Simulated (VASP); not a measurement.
# Rb3Tl (Fm-3m) in VASP: single point with r2SCAN

Aim: the single point of Rb3Tl with r2SCAN.

All numbers are computed with VASP 6.6.1; they aren't measurements. Logs are shortened: lines on timing, memory, paths and dates and some standing lists are left out, and cuts for length are marked.

**1. The cell of the first run**

Symmetry: Fm-3m, No. 225, cubic system. The conventional cell has a = 9.825 Å, b = 9.825 Å, c = 9.825 Å, α = 90.00°, β = 90.00°, γ = 90.00°. Rb (site symmetry -43m) has 10 Rb at 4.25 to 4.91 Å and 4 Tl at 4.25 Å within 5.6 Å. Within 5.6 Å of Rb (site symmetry m-3m) lie 8 Rb at 4.25 Å and 6 Tl at 4.91 Å. Tl (site symmetry m-3m) has 14 Rb at 4.25 to 4.91 Å within 5.6 Å.

**2. Single point, r2SCAN**

POSCAR

```
Rb3Tl
1.0
    0.0000000000      4.9123180000      4.9123180000
    4.9123180000      0.0000000000      4.9123180000
    4.9123180000      4.9123180000      0.0000000000
Rb Tl
3 1
Direct
    0.2500000000      0.2500000000      0.2500000000
    0.7500000000      0.7500000000      0.7500000000
    0.5000000000      0.5000000000      0.5000000000
    0.0000000000      0.0000000000      0.0000000000
```

INCAR.step1

```
SYSTEM = Rb3Tl
PREC = Accurate
ENCUT = 520
ISMEAR = 0
SIGMA = 0.1
LREAL = .False.
LASPH = .True.
NELM = 100
NBANDS = 28
GGA = PE
ALGO = Normal
EDIFF = 1E-4
LWAVE = .True.
LCHARG = .False.
```

INCAR.step2

```
SYSTEM = Rb3Tl
PREC = Accurate
ENCUT = 520
EDIFF = 1E-6
ISMEAR = 0
SIGMA = 0.1
LREAL = .False.
LASPH = .True.
NELM = 100
ALGO = Normal
ISIF = 2
LWAVE = .False.
LCHARG = .False.
METAGGA = R2SCAN
LMIXTAU = .True.
NBANDS = 28
ISTART = 1
```

KPOINTS

```
Automatic mesh
0
Gamma
  5 5 5
  0 0 0
```

Potentials or basis: VASP PAW PBE potentials, release 64 (Rb_sv, Tl_d).

Command:

```
$ cat potpaw_PBE.64/Rb_sv/POTCAR potpaw_PBE.64/Tl_d/POTCAR > POTCAR
$ cp INCAR.step1 INCAR
$ mpirun -np 1 vasp_std > vasp.out
$ cp INCAR.step2 INCAR
$ mpirun -np 1 vasp_std > vasp.out
```

OUTCAR:

```text
SYSTEM = Rb3Tl
   PREC = Accurate
   ENCUT = 520
   EDIFF = 1E-6
   ISMEAR = 0
   LREAL = .False.
   LASPH = .True.
   NELM = 100
   ISIF = 2
   METAGGA = R2SCAN
   ISTART = 1

 ion  position               nearest neighbor table
   1  0.250  0.250  0.250-   3 4.25   4 4.25   4 4.25   4 4.25   4 4.25   3 4.25   3 4.25   3 4.25
                             2 4.91   2 4.91   2 4.91   2 4.91   2 4.91   2 4.91
   2  0.750  0.750  0.750-   3 4.25   4 4.25   3 4.25   3 4.25   3 4.25   4 4.25   4 4.25   4 4.25
                             1 4.91   1 4.91   1 4.91   1 4.91   1 4.91   1 4.91
   3  0.500  0.500  0.500-   1 4.25   2 4.25   1 4.25   1 4.25   1 4.25   2 4.25   2 4.25   2 4.25
                             4 4.91   4 4.91   4 4.91   4 4.91   4 4.91   4 4.91
   4  0.000  0.000  0.000-   1 4.25   2 4.25   2 4.25   2 4.25   2 4.25   1 4.25   1 4.25   1 4.25
                             3 4.91   3 4.91   3 4.91   3 4.91   3 4.91   3 4.91

  LATTYP: Found a face centered cubic cell.
 ALAT       =     9.8246360000

  Lattice vectors:

 A1 = (   0.0000000000,   4.9123180000,   4.9123180000)
 A2 = (   4.9123180000,   0.0000000000,   4.9123180000)
 A3 = (   4.9123180000,   4.9123180000,   0.0000000000)

Analysis of symmetry for initial positions (statically):
=====================================================================
 Subroutine PRICEL returns:
 Original cell was already a primitive cell.

 Routine SETGRP: Setting up the symmetry group for a
 face centered cubic supercell.

 Subroutine GETGRP returns: Found 48 space group operations
 (whereof 48 operations were pure point group operations)
 out of a pool of 48 trial point group operations.

The static configuration has the point symmetry O_h .

Analysis of symmetry for dynamics (positions and initial velocities):
=====================================================================
 Subroutine PRICEL returns:
 Original cell was already a primitive cell.

 Routine SETGRP: Setting up the symmetry group for a
 face centered cubic supercell.

 Subroutine GETGRP returns: Found 48 space group operations
 (whereof 48 operations were pure point group operations)
 out of a pool of 48 trial point group operations.

The dynamic configuration has the point symmetry O_h .

 Subroutine INISYM returns: Found 48 space group operations
 (whereof 48 operations are pure point group operations),
 and found     1 'primitive' translations

----------------------------------------------------------------------------------------

                                     Primitive cell

  volume of cell :     237.0770

  direct lattice vectors                    reciprocal lattice vectors
     0.000000000  4.912318000  4.912318000    -0.101784941  0.101784941  0.101784941
     4.912318000  0.000000000  4.912318000     0.101784941 -0.101784941  0.101784941
     4.912318000  4.912318000  0.000000000     0.101784941  0.101784941 -0.101784941

  length of vectors
     6.947066738  6.947066738  6.947066738     0.176296690  0.176296690  0.176296690

  position of ions in fractional coordinates (direct lattice)
     0.250000000  0.250000000  0.250000000
     0.750000000  0.750000000  0.750000000
     0.500000000  0.500000000  0.500000000
     0.000000000  0.000000000  0.000000000

  ion indices of the primitive-cell ions
   primitive index   ion index
                 1           1
                 2           2
                 3           3
                 4           4

----------------------------------------------------------------------------------------

 KPOINTS: Automatic mesh

Automatic generation of k-mesh.
 Grid dimensions read from file:
 generate k-points for:    5    5    5

 Generating k-lattice:

  Cartesian coordinates                     Fractional coordinates (reciprocal lattice)
    -0.020356988  0.020356988  0.020356988     0.200000000  0.000000000  0.000000000
     0.020356988 -0.020356988  0.020356988     0.000000000  0.200000000  0.000000000
     0.020356988  0.020356988 -0.020356988     0.000000000  0.000000000  0.200000000

  Length of vectors
     0.035259338  0.035259338  0.035259338

  Shift w.r.t. Gamma in fractional coordinates (k-lattice)
     0.000000000  0.000000000  0.000000000

 Subroutine IBZKPT returns following result:
 ===========================================

 Found     10 irreducible k-points:

 Following reciprocal coordinates:
            Coordinates               Weight
  0.000000  0.000000  0.000000      1.000000
  0.200000  0.000000  0.000000      8.000000
  0.400000  0.000000  0.000000      8.000000
  0.200000  0.200000  0.000000      6.000000
  0.400000  0.200000  0.000000     24.000000
 -0.400000  0.200000  0.000000     24.000000
 -0.200000  0.200000  0.000000     12.000000
  0.400000  0.400000  0.000000      6.000000
 -0.400000  0.400000  0.000000     12.000000
 -0.400000  0.400000  0.200000     24.000000
   k-points           NKPTS =     10   k-points in BZ     NKDIM =     10   number of bands    NBANDS=     28
   number of dos      NEDOS =    301   number of ions     NIONS =      4
   total plane-waves  NPLWV = 157464
   dimension x,y,z NGX =    54 NGY =   54 NGZ =   54
   dimension x,y,z NGXF=   108 NGYF=  108 NGZF=  108
   ions per type =               3   1
   NGX,Y,Z   is equivalent  to a cutoff of  12.92, 12.92, 12.92 a.u.
   NGXF,Y,Z  is equivalent  to a cutoff of  25.84, 25.84, 25.84 a.u.
 SYSTEM =  Rb3Tl
   PREC   = accura    normal or accurate (medium, high low for compatibility)
   ISTART =      1    job   : 0-new  1-cont  2-samecut
   ICHARG =      0    charge: 1-file 2-atom 10-const
   ISPIN  =      1    spin polarized calculation?
   LNONCOLLINEAR =      F non collinear calculations
   LSORBIT =      F    spin-orbit coupling
   LASPH  =      T    aspherical Exc in radial PAW
   ENCUT  =  520.0 eV  38.22 Ry    6.18 a.u.  12.92 12.92 12.92*2*pi/ulx,y,z
   NELM   =    100;   NELMIN=  2; NELMDL=  0     # of ELM steps
   EDIFF  = 0.1E-05   stopping-criterion for ELM
   LREAL  =      F    real-space projection
   EDIFFG = 0.1E-04   stopping-criterion for IOM
   NSW    =      0    number of steps for IOM
   IBRION =     -1    ionic relax: 0-MD 1-quasi-New 2-CG
   NFREE  =      0    steps in history (QN), initial steepest desc. (CG)
   ISIF   =      2    stress and relaxation
   ISYM   =      2    0-nonsym 1-usesym 2-fastsym
   POTIM  = 0.5000    time-step for ionic-motion
   TEBEG  =    0.0;   TEEND  =   0.0 temperature during run
   PSTRESS=    0.0 pullay stress
   NELECT =      40.0000    total number of electrons
   NUPDOWN=      -1.0000    fix difference up-down
   EMIN   =  10.00;   EMAX   =-10.00  energy-range for DOS
   EFERMI =   0.00;   METHOD = LEGACY
   ISMEAR =     0;   SIGMA  =   0.10  broadening in eV -4-tet -1-fermi 0-gaus
   EFERMI_NEDOS =   21; number of points for ismear=-14 and -15
   IALGO  =     38    algorithm
   IMIX   =      4    mixing-type and parameters
     AMIX     =   0.40;   BMIX     =  1.00
     AMIX_MAG =   1.60;   BMIX_MAG =  1.00
  volume/ion in A,a.u.               =      59.27       399.97
  Fermi-wavevector in a.u.,A,eV,Ry     =   0.904618  1.709479 11.134096  0.818333
  Thomas-Fermi vector in A             =   2.028086
   LORBIT       =      0    0 simple, 1 ext, 2 COOP (PROOUT), +10 PAW based schemes
   METAGGA = R2SCAN    functional components
   LHFCALC =     F    Hartree Fock is set to
   AEXX    =    0.0000 exact exchange contribution
   IVDW    =     0    specifies the selected vdW correction
   LEPSILON=     F    determine dielectric tensor
   LRPA    =     F    only Hartree local field effects (RPA)
 non-spin polarized calculation
 Gauss-broadening in eV      SIGMA  =   0.10
  energy-cutoff  :      520.00
  volume of cell :      237.08
 maximum number of plane-waves:      6403
 NGX is ok and might be reduce to    54
   NGX = 25   NGY = 25   NGZ = 25

 number of electron      39.9999998 magnetization

 Free energy of the ion-electron system (eV)
  ---------------------------------------------------
  ext. energy  EPLUGINS =         0.00000000
  ---------------------------------------------------
  free energy    TOTEN  =       -94.70287522 eV

  energy without entropy =      -94.67373410  energy(sigma->0) =      -94.68830466

 E-fermi :   1.1953     XC(G=0):  -6.9882

 val. band max:        1.0981455792   @ k =  -0.2000   0.2000   0.0000
 cond. band min:       1.2709254573   @ k =  -0.4000   0.2000   0.0000
 fundamental gap:      0.1727798780
 Fermi energy:         1.1953119074

 k-point     1 :       0.0000    0.0000    0.0000
  band No.  band energies     occupation
      1     -29.0327      2.00000
      2     -28.4907      2.00000
      3     -28.4852      2.00000
      4     -12.5936      2.00000
      5     -12.5936      2.00000
      6     -12.5936      2.00000
[... 20 lines left out ...]
     27       3.7300      0.00000
     28       5.3879      0.00000

 k-point     2 :       0.2000    0.0000    0.0000
  band No.  band energies     occupation
      1     -29.0325      2.00000
      2     -28.4903      2.00000
      3     -28.4858      2.00000
      4     -12.5962      2.00000
      5     -12.5962      2.00000
      6     -12.5949      2.00000
[... 20 lines left out ...]
     27       3.8035      0.00000
     28       4.6497      0.00000

 k-point     3 :       0.4000    0.0000    0.0000
  band No.  band energies     occupation
      1     -29.0323      2.00000
      2     -28.4890      2.00000
      3     -28.4873      2.00000
      4     -12.6004      2.00000
      5     -12.6004      2.00000
      6     -12.5960      2.00000
[... 20 lines left out ...]
     27       4.0127      0.00000
     28       4.5704      0.00000

 k-point     4 :       0.2000    0.2000    0.0000
  band No.  band energies     occupation
      1     -29.0325      2.00000
      2     -28.4902      2.00000
      3     -28.4859      2.00000
      4     -12.5995      2.00000
      5     -12.5995      2.00000
      6     -12.5906      2.00000
[... 20 lines left out ...]
     27       3.9937      0.00000
     28       5.1150      0.00000

 k-point     5 :       0.4000    0.2000    0.0000
  band No.  band energies     occupation
      1     -29.0323      2.00000
      2     -28.4894      2.00000
      3     -28.4869      2.00000
      4     -12.6038      2.00000
      5     -12.6028      2.00000
      6     -12.5913      2.00000
[... 20 lines left out ...]
     27       4.2774      0.00000
     28       4.6811      0.00000

 k-point     6 :      -0.4000    0.2000    0.0000
  band No.  band energies     occupation
      1     -29.0322      2.00000
      2     -28.4884      2.00000
      3     -28.4880      2.00000
      4     -12.6033      2.00000
      5     -12.6011      2.00000
      6     -12.5964      2.00000
[... 20 lines left out ...]
     27       4.3517      0.00000
     28       4.4200      0.00000

 k-point     7 :      -0.2000    0.2000    0.0000
  band No.  band energies     occupation
      1     -29.0324      2.00000
      2     -28.4896      2.00000
      3     -28.4866      2.00000
      4     -12.5996      2.00000
      5     -12.5987      2.00000
      6     -12.5964      2.00000
[... 20 lines left out ...]
     27       4.2126      0.00000
     28       4.4794      0.00000

 k-point     8 :       0.4000    0.4000    0.0000
  band No.  band energies     occupation
      1     -29.0322      2.00000
      2     -28.4894      2.00000
      3     -28.4870      2.00000
      4     -12.6088      2.00000
      5     -12.6088      2.00000
      6     -12.5847      2.00000
[... 20 lines left out ...]
     27       4.5094      0.00000
     28       4.9673      0.00000

 k-point     9 :      -0.4000    0.4000    0.0000
  band No.  band energies     occupation
      1     -29.0321      2.00000
      2     -28.4889      2.00000
      3     -28.4876      2.00000
      4     -12.6085      2.00000
      5     -12.6076      2.00000
      6     -12.5879      2.00000
[... 20 lines left out ...]
     27       4.6645      0.00000
     28       4.8939      0.00000

 k-point    10 :      -0.4000    0.4000    0.2000
  band No.  band energies     occupation
      1     -29.0322      2.00000
      2     -28.4887      2.00000
      3     -28.4877      2.00000
      4     -12.6091      2.00000
      5     -12.6005      2.00000
      6     -12.5932      2.00000
[... 20 lines left out ...]
     27       4.4875      0.00000
     28       4.7892      0.00000

------------------------ aborting loop because EDIFF is reached ----------------------------------------

  FORCE on cell =-STRESS in cart. coord.  units (eV):
  Direction    XX          YY          ZZ          XY          YZ          ZX
  --------------------------------------------------------------------------------------
  -------------------------------------------------------------------------------------
  Total       -0.3177208     -0.3177208     -0.3177208      0.0000000      0.0000000     -0.0000000
  in kB       -2.1471722     -2.1471722     -2.1471722      0.0000000      0.0000000     -0.0000000
  external PRESSURE =      -2.1471722 kB  Pullay stress =       0.0000000 kB

 VOLUME and BASIS-vectors are now :
 -----------------------------------------------------------------------------
  energy-cutoff  :      520.00
  volume of cell :      237.08
      direct lattice vectors                 reciprocal lattice vectors
     0.000000000  4.912318000  4.912318000    -0.101784941  0.101784941  0.101784941
     4.912318000  0.000000000  4.912318000     0.101784941 -0.101784941  0.101784941
     4.912318000  4.912318000  0.000000000     0.101784941  0.101784941 -0.101784941

 POSITION                                       TOTAL-FORCE (eV/Angst)
 -----------------------------------------------------------------------------------
      2.45616      2.45616      2.45616         0.000000      0.000000      0.000000
      7.36848      7.36848      7.36848        -0.000000     -0.000000     -0.000000
      4.91232      4.91232      4.91232        -0.000000     -0.000000     -0.000000
      0.00000      0.00000      0.00000        -0.000000     -0.000000     -0.000000
 -----------------------------------------------------------------------------------
    total drift:                                0.000000      0.000000     -0.000000

  FREE ENERGIE OF THE ION-ELECTRON SYSTEM (eV)
  ---------------------------------------------------
  free  energy   TOTEN  =       -94.7028752163 eV

  energy  without entropy=      -94.6737340992  energy(sigma->0) =      -94.68830466
```

Run time: 4.8 min. Hardware: 1 thread of Intel Xeon Platinum 8375C at 2.90GHz (Ice Lake), shared host; peak memory 0.44 GiB.

What came out:

```
Free energy            : -94.7029 eV
Pressure               : -0.2 GPa
Band gap on the k mesh : zero (band 20 reaches 1.39 eV, above the bottom of band 21 at 1.10 eV)
```

Levels at points of the mesh, in eV from the Fermi level:
| k point | band 15 | band 16 | band 17 | band 18 | band 19 | band 20 | band 21 | band 22 | band 23 | band 24 |
| --- | --- | --- | --- | --- | --- | --- | --- | --- | --- | --- |
| (0.00, 0.00, 0.00) | -11.87 | -11.87 | -11.87 | -6.34 | -0.34 | 0.20 | 0.20 | 0.20 | 1.85 | 1.85 |

Caveat: the PAW data sets were made with another functional, which shifts forces and pressure a little; spin-orbit coupling is left out, which moves the levels of the heavy elements.
